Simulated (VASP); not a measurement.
# ZrIn3 (I4/mmm) in VASP: a series of runs, part 2 of 2

VASP 6.6.1.

**4. Single point, PBE**

INCAR

```
ADDGRID = False
ALGO = Normal
EDIFF = 1E-6
ENCUT = 200
GGA = PE
ISIF = 2
ISMEAR = 1
LASPH = True
LCHARG = False
LREAL = False
LWAVE = False
NELM = 100
PREC = Accurate
SIGMA = 0.2
```

KPOINTS

```
k-points
0
Gamma
  11 11 11
```

POSCAR

```
ZrIn3
1.0
   -2.1315156524      2.1315156524      4.9351089077
    2.1315156524     -2.1315156524      4.9351089077
    2.1315156524      2.1315156524     -4.9351089077
In Zr
3 1
Direct
    0.5000000000      0.5000000000      0.0000000000
    0.7500000000      0.2500000000      0.5000000000
    0.2500000000      0.7500000000      0.5000000000
    0.0000000000      0.0000000000      0.0000000000
```

Potentials or basis: VASP PAW PBE potentials, release 64 (In, Zr_sv).

Started as:

```
cat potpaw_PBE.64/In/POTCAR potpaw_PBE.64/Zr_sv/POTCAR > POTCAR
mpirun -np 1 vasp_std > vasp.out
```

OUTCAR:

```text
EDIFF = 1E-6
   ENCUT = 200
   GGA = PE
   ISIF = 2
   ISMEAR = 1
   LASPH = True
   LREAL = False
   NELM = 100
   PREC = Accurate

 Found    126 irreducible k-points:

 Following reciprocal coordinates:
            Coordinates               Weight
  0.000000  0.000000  0.000000      1.000000
  0.090909  0.000000 -0.000000      8.000000
  0.181818  0.000000  0.000000      8.000000
  0.272727  0.000000 -0.000000      8.000000
  0.363636 -0.000000  0.000000      8.000000
  0.454545 -0.000000  0.000000      8.000000
   k-points           NKPTS =    126   k-points in BZ     NKDIM =    126   number of bands    NBANDS=     14
   number of dos      NEDOS =    301   number of ions     NIONS =      4
   total plane-waves  NPLWV =  21952
   dimension x,y,z NGX =    28 NGY =   28 NGZ =   28
   dimension x,y,z NGXF=    56 NGYF=   56 NGZF=   56
   ions per type =               3   1
   NGX,Y,Z   is equivalent  to a cutoff of   8.05,  8.05,  8.05 a.u.
   NGXF,Y,Z  is equivalent  to a cutoff of  16.10, 16.10, 16.10 a.u.
 SYSTEM =  unknown system
   PREC   = accura    normal or accurate (medium, high low for compatibility)
   ISTART =      0    job   : 0-new  1-cont  2-samecut
   ICHARG =      2    charge: 1-file 2-atom 10-const
   ISPIN  =      1    spin polarized calculation?
   LNONCOLLINEAR =      F non collinear calculations
   LSORBIT =      F    spin-orbit coupling
   LASPH  =      T    aspherical Exc in radial PAW
   ENCUT  =  200.0 eV  14.70 Ry    3.83 a.u.   6.67  6.67  6.67*2*pi/ulx,y,z
   NELM   =    100;   NELMIN=  2; NELMDL= -5     # of ELM steps
   EDIFF  = 0.1E-05   stopping-criterion for ELM
   LREAL  =      F    real-space projection
   EDIFFG = 0.1E-04   stopping-criterion for IOM
   NSW    =      0    number of steps for IOM
   IBRION =     -1    ionic relax: 0-MD 1-quasi-New 2-CG
   NFREE  =      0    steps in history (QN), initial steepest desc. (CG)
   ISIF   =      2    stress and relaxation
   ISYM   =      2    0-nonsym 1-usesym 2-fastsym
   POTIM  = 0.5000    time-step for ionic-motion
   TEBEG  =    0.0;   TEEND  =   0.0 temperature during run
   PSTRESS=    0.0 pullay stress
   NELECT =      21.0000    total number of electrons
   NUPDOWN=      -1.0000    fix difference up-down
   EMIN   =  10.00;   EMAX   =-10.00  energy-range for DOS
   EFERMI =   0.00;   METHOD = LEGACY
[... 23 lines left out ...]
 number of electron      21.0000001 magnetization

 Free energy of the ion-electron system (eV)
  ---------------------------------------------------
  ext. energy  EPLUGINS =         0.00000000
  ---------------------------------------------------
  free energy    TOTEN  =       -17.01195942 eV

  energy without entropy =      -17.01403530  energy(sigma->0) =      -17.01265138

 E-fermi :   6.9890     XC(G=0): -10.6514

 val. band max:        6.9853323852   @ k =  -0.4545  -0.4545   0.2727
 cond. band min:       6.9927396673   @ k =  -0.3636   0.4545   0.2727
 fundamental gap:      0.0074072822
 Fermi energy:         6.9889583956

 k-point     1 :       0.0000    0.0000    0.0000
  band No.  band energies     occupation
      1     -42.1137      2.00000
      2     -20.1439      2.00000
      3     -20.1439      2.00000
      4     -20.0854      2.00000
      5      -2.6105      2.00000
      6       3.3366      2.00000
      7       4.4417      2.00000
      8       5.8258      2.00000
      9       5.8258      2.00000
     10       5.8730      2.00000
     11       7.0969      0.21782
     12       8.4270     -0.00000
     13       8.9699     -0.00000
     14       8.9699     -0.00000
[... 71 lines left out ...]
      1     -42.1132      2.00000
      2     -20.1766      2.00000
      3     -20.1273      2.00000
      4     -20.0698      2.00000
      5      -0.4291      2.00000
      6       0.5027      2.00000
      7       3.4441      2.00000
      8       3.7592      2.00000
      9       5.8546      2.00000
     10       6.6230      2.02663
     11       7.4837     -0.00260
     12       8.6859     -0.00000
     13       9.5185     -0.00000
     14       9.6765     -0.00000

 [... further k-points ...]

------------------------ aborting loop because EDIFF is reached ----------------------------------------

  FORCE on cell =-STRESS in cart. coord.  units (eV):
  Direction    XX          YY          ZZ          XY          YZ          ZX
  --------------------------------------------------------------------------------------
  -------------------------------------------------------------------------------------
  Total       -1.1367236     -1.1367236     -1.1307513      0.0000000      0.0000000      0.0000000
  in kB      -20.3063406    -20.3063406    -20.1996527      0.0000000      0.0000000      0.0000000
  external PRESSURE =     -20.2707780 kB  Pullay stress =       0.0000000 kB

 VOLUME and BASIS-vectors are now :
 -----------------------------------------------------------------------------
  energy-cutoff  :      200.00
  volume of cell :       89.69
      direct lattice vectors                 reciprocal lattice vectors
    -2.131515652  2.131515652  4.935108908     0.000000000  0.234574867  0.101314887
     2.131515652 -2.131515652  4.935108908     0.234574867  0.000000000  0.101314887
     2.131515652  2.131515652 -4.935108908     0.234574867  0.234574867  0.000000000

 POSITION                                       TOTAL-FORCE (eV/Angst)
 -----------------------------------------------------------------------------------
      0.00000      0.00000      4.93511        -0.000000     -0.000000     -0.000000
      0.00000      2.13152      2.46755        -0.000000      0.000000     -0.000000
      2.13152      0.00000      2.46755         0.000000     -0.000000      0.000000
      0.00000      0.00000      0.00000        -0.000000     -0.000000     -0.000000
 -----------------------------------------------------------------------------------
    total drift:                               -0.000000     -0.000000     -0.000000

  FREE ENERGIE OF THE ION-ELECTRON SYSTEM (eV)
  ---------------------------------------------------
  free  energy   TOTEN  =       -17.0119594204 eV

  energy  without entropy=      -17.0140353041  energy(sigma->0) =      -17.01265138
```

OSZICAR:

```text
N       E                     dE             d eps       ncg     rms          rms(c)
DAV:   1     0.282059241339E+02    0.28206E+02   -0.57621E+03  4952   0.615E+02
DAV:   2    -0.159084710113E+02   -0.44114E+02   -0.43421E+02  4452   0.143E+02
DAV:   3    -0.177579494907E+02   -0.18495E+01   -0.18268E+01  5628   0.223E+01
DAV:   4    -0.177922976913E+02   -0.34348E-01   -0.34323E-01  4630   0.343E+00
DAV:   5    -0.177936622070E+02   -0.13645E-02   -0.13645E-02  5570   0.498E-01    0.118E+01
DAV:   6    -0.171417364413E+02    0.65193E+00   -0.30915E+00  4504   0.930E+00    0.520E+00
DAV:   7    -0.170473636138E+02    0.94373E-01   -0.16608E-01  4388   0.217E+00    0.231E+00
DAV:   8    -0.170131122611E+02    0.34251E-01   -0.43770E-02  4318   0.133E+00    0.389E-01
DAV:   9    -0.170121715536E+02    0.94071E-03   -0.50745E-03  5264   0.385E-01    0.178E-01
DAV:  10    -0.170119793361E+02    0.19222E-03   -0.12641E-03  4632   0.199E-01    0.694E-02
DAV:  11    -0.170119606836E+02    0.18653E-04   -0.98128E-05  4516   0.571E-02    0.217E-02
DAV:  12    -0.170119595859E+02    0.10977E-05   -0.66619E-06  4832   0.161E-02    0.302E-03
DAV:  13    -0.170119594204E+02    0.16550E-06   -0.13418E-06  2680   0.646E-03
   1 F= -.17011959E+02 E0= -.17012651E+02  d E =0.207588E-02
```

stdout:

```text
POSCAR found type information on POSCAR InZr
 POSCAR found :  2 types and       4 ions
 scaLAPACK will be used
 LDA part: xc-table for (Slater+PW92), standard interpolation
 POSCAR, INCAR and KPOINTS ok, starting setup
 FFT: planning ... GRIDC
 FFT: planning ... GRID_SOFT
 FFT: planning ... GRID
 WAVECAR not read
 entering main loop
```

Run time: 40 s. Hardware: 1 thread of Intel Xeon 6975P-C (Granite Rapids), shared host; peak memory 0.18 GiB.

The run converged, but a check on its numbers failed (symmetry, net force, bounds or a known fault of this set-up), so they aren't taken as properties of the crystal.

Caveat: the cutoff lies under the usual one of these potentials, so the numbers hold a large basis-set error.

**5. Single point, PBE**

INCAR, as its differences from that of step 4:

```diff
@@ -3,3 +3,3 @@
 EDIFF = 1E-6
-ENCUT = 200
+ENCUT = 250
 GGA = PE
```

KPOINTS

```
k-points
0
Gamma
  10 10 10
```

POSCAR is that of step 4.

Started as:

```
cat potpaw_PBE.64/In/POTCAR potpaw_PBE.64/Zr_sv/POTCAR > POTCAR
mpirun -np 1 vasp_std > vasp.out
```

It took 32 s on 1 thread of Intel Xeon 6975P-C (Granite Rapids), shared host; peak memory 0.2 GiB.

The run converged, but some of its settings lie outside the range that counts as converged, so its numbers aren't taken as properties of the crystal.

What came out:

* Free energy: -17.0631 eV
* Band gap on the k mesh: none (metal or under the smearing width)

Caveat: the cutoff is under 1.25 times the usual one of these potentials, so pressure, stress and relaxed cells hold a basis-set (Pulay) error.

**6. Single point, PBE**

INCAR, as its differences from that of step 5:

```diff
@@ -3,3 +3,3 @@
 EDIFF = 1E-6
-ENCUT = 250
+ENCUT = 400
 GGA = PE
```

KPOINTS

```
k-points
0
Gamma
  8 8 8
```

POSCAR is that of step 5.

Potentials or basis: VASP PAW PBE potentials, release 64 (In, Zr_sv).

Started as:

```
cat potpaw_PBE.64/In/POTCAR potpaw_PBE.64/Zr_sv/POTCAR > POTCAR
mpirun -np 1 vasp_std > vasp.out
```

OUTCAR:

```text
EDIFF = 1E-6
   ENCUT = 400
   GGA = PE
   ISIF = 2
   ISMEAR = 1
   LASPH = True
   LREAL = False
   NELM = 100
   PREC = Accurate

 Found     59 irreducible k-points:

 Following reciprocal coordinates:
            Coordinates               Weight
  0.000000  0.000000  0.000000      1.000000
  0.125000  0.000000  0.000000      8.000000
  0.250000  0.000000  0.000000      8.000000
[... 183 lines left out ...]

  FORCE on cell =-STRESS in cart. coord.  units (eV):
  Direction    XX          YY          ZZ          XY          YZ          ZX
  --------------------------------------------------------------------------------------
  -------------------------------------------------------------------------------------
  Total        1.1315896      1.1315896      1.0101221      0.0000000      0.0000000      0.0000000
  in kB       20.2146275     20.2146275     18.0447416      0.0000000      0.0000000      0.0000000
  external PRESSURE =      19.4913322 kB  Pullay stress =       0.0000000 kB

 VOLUME and BASIS-vectors are now :
 -----------------------------------------------------------------------------
  energy-cutoff  :      400.00
  volume of cell :       89.69
      direct lattice vectors                 reciprocal lattice vectors
    -2.131515652  2.131515652  4.935108908     0.000000000  0.234574867  0.101314887
     2.131515652 -2.131515652  4.935108908     0.234574867  0.000000000  0.101314887
     2.131515652  2.131515652 -4.935108908     0.234574867  0.234574867  0.000000000

 POSITION                                       TOTAL-FORCE (eV/Angst)
 -----------------------------------------------------------------------------------
      0.00000      0.00000      4.93511        -0.000000     -0.000000      0.000000
      0.00000      2.13152      2.46755        -0.000000      0.000000     -0.000000
      2.13152      0.00000      2.46755         0.000000     -0.000000      0.000000
      0.00000      0.00000      0.00000        -0.000000     -0.000000      0.000000
 -----------------------------------------------------------------------------------
    total drift:                               -0.000000     -0.000000      0.000000

  FREE ENERGIE OF THE ION-ELECTRON SYSTEM (eV)
  ---------------------------------------------------
  free  energy   TOTEN  =       -17.0576207611 eV

  energy  without entropy=      -17.0585428123  energy(sigma->0) =      -17.05792811
```

stdout:

```text
POSCAR found type information on POSCAR InZr
 POSCAR found :  2 types and       4 ions
 scaLAPACK will be used
 LDA part: xc-table for (Slater+PW92), standard interpolation
 POSCAR, INCAR and KPOINTS ok, starting setup
 FFT: planning ... GRIDC
 FFT: planning ... GRID_SOFT
 FFT: planning ... GRID
 WAVECAR not read
 entering main loop
```

Wall time 36 s (1 thread of Intel Xeon 6975P-C (Granite Rapids), shared host); peak memory 0.26 GiB.

These settings aren't checked as converged: the numbers below hold their error.

Results:

| Quantity | Value |
| --- | --- |
| Free energy | -17.0576 eV |
| Pressure | 1.9 GPa |
| Band gap on the k mesh | none (metal or under the smearing width) |

**7. For comparison**

An earlier run on the cell as given: functional PBE; potentials or basis VASP PAW PBE potentials, release 64 (In_d, Zr_sv); cutoff 520 eV; k mesh 9 × 9 × 9; occupations fermi-dirac, width 0.05 eV; no spin polarisation.

* Pressure: 1.6 GPa
* Band gap on the k mesh: none (metal or under the smearing width)
